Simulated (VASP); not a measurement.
**TaRu: relaxation of cell and atoms with PBE**

TaRu:

```
Ta Ru
1.0
     3.18700    0.00000    0.00000
     0.00000    3.18700    0.00000
     0.00000    0.00000    3.18700
Ta Ru
1 1
Direct
  0.50000 0.50000 0.50000
  0.00000 0.00000 0.00000
```

```
Program                : VASP 6.6.1
Task                   : relaxation of cell and atoms
Functional             : PBE
Potentials or basis    : VASP PAW PBE potentials, release 64 (Ta_pv, Ru_pv)
Cutoff                 : 600 eV
k mesh                 : 14 × 14 × 14
Occupations            : gaussian, width 0.1 eV
Spin                   : no spin polarisation
Dipole correction      : no
Further INCAR settings : ALGO = Normal; EDIFF = 1e-06; IBRION = 2; EDIFFG = -0.005; NSW = 100; ISIF = 3
```

* Relaxed volume: 15.99 Å³/atom
* Relaxed cell: a = 3.174 Å, b = 3.174 Å, c = 3.174 Å, α = 90.00°, β = 90.00°, γ = 90.00°
* Space group after relaxing (to 0.05 Å): Pm-3m (No. 221)
* Energy gained by relaxing: 1.9 meV/atom
* Ionic steps: 4
* Pressure after relaxing: 0.0 GPa
* Band gap on the k mesh: none (metal or under the smearing width)

The path:
| step | energy change (eV) | largest force (eV/Å) | pressure (GPa) | volume (Å³) |
| --- | --- | --- | --- | --- |
| 1 | 0.0000 | 0.0000 | -3.01 | 32.37 |
| 2 | 0.0226 | 0.0000 | 8.65 | 30.97 |
| 3 | -0.0038 | 0.0000 | -0.06 | 31.98 |
| 4 | -0.0038 | 0.0000 | 0.03 | 31.97 |

Final structure:
```
Ta Ru
1.0
     3.17387    0.00000    0.00000
     0.00000    3.17387    0.00000
     0.00000    0.00000    3.17387
Ta Ru
1 1
Direct
  0.50000 0.50000 0.50000
  0.00000 0.00000 0.00000
```

Levels at points of the mesh, in eV from the Fermi level:
```
           k point  band 8  band 9  band 10  band 11  band 12  band 13  band 14  band 15  band 16
(0.00, 0.00, 0.00)   -5.92   -5.92    -2.39    -2.39    -2.39     0.98     0.98     4.03     4.03
(0.50, 0.00, 0.00)   -4.73   -3.88    -2.39    -2.39    -2.39    -1.41    -0.05    -0.05     0.79
(0.50, 0.50, 0.00)   -5.96   -4.09    -4.09    -0.37     0.08     0.50     0.50     1.59     4.30
(0.50, 0.50, 0.50)   -3.78   -3.78    -2.98    -2.98    -2.98    -0.30    -0.30     4.24     4.24
```

Wall time 3.5 min on 1 thread of Intel(R) Xeon(R) Platinum 8375C CPU @ 2.90GHz (Ice Lake), on a shared host, peak memory 0.23 GiB.

Spin-orbit coupling is left out, which matters for the levels of Ta.
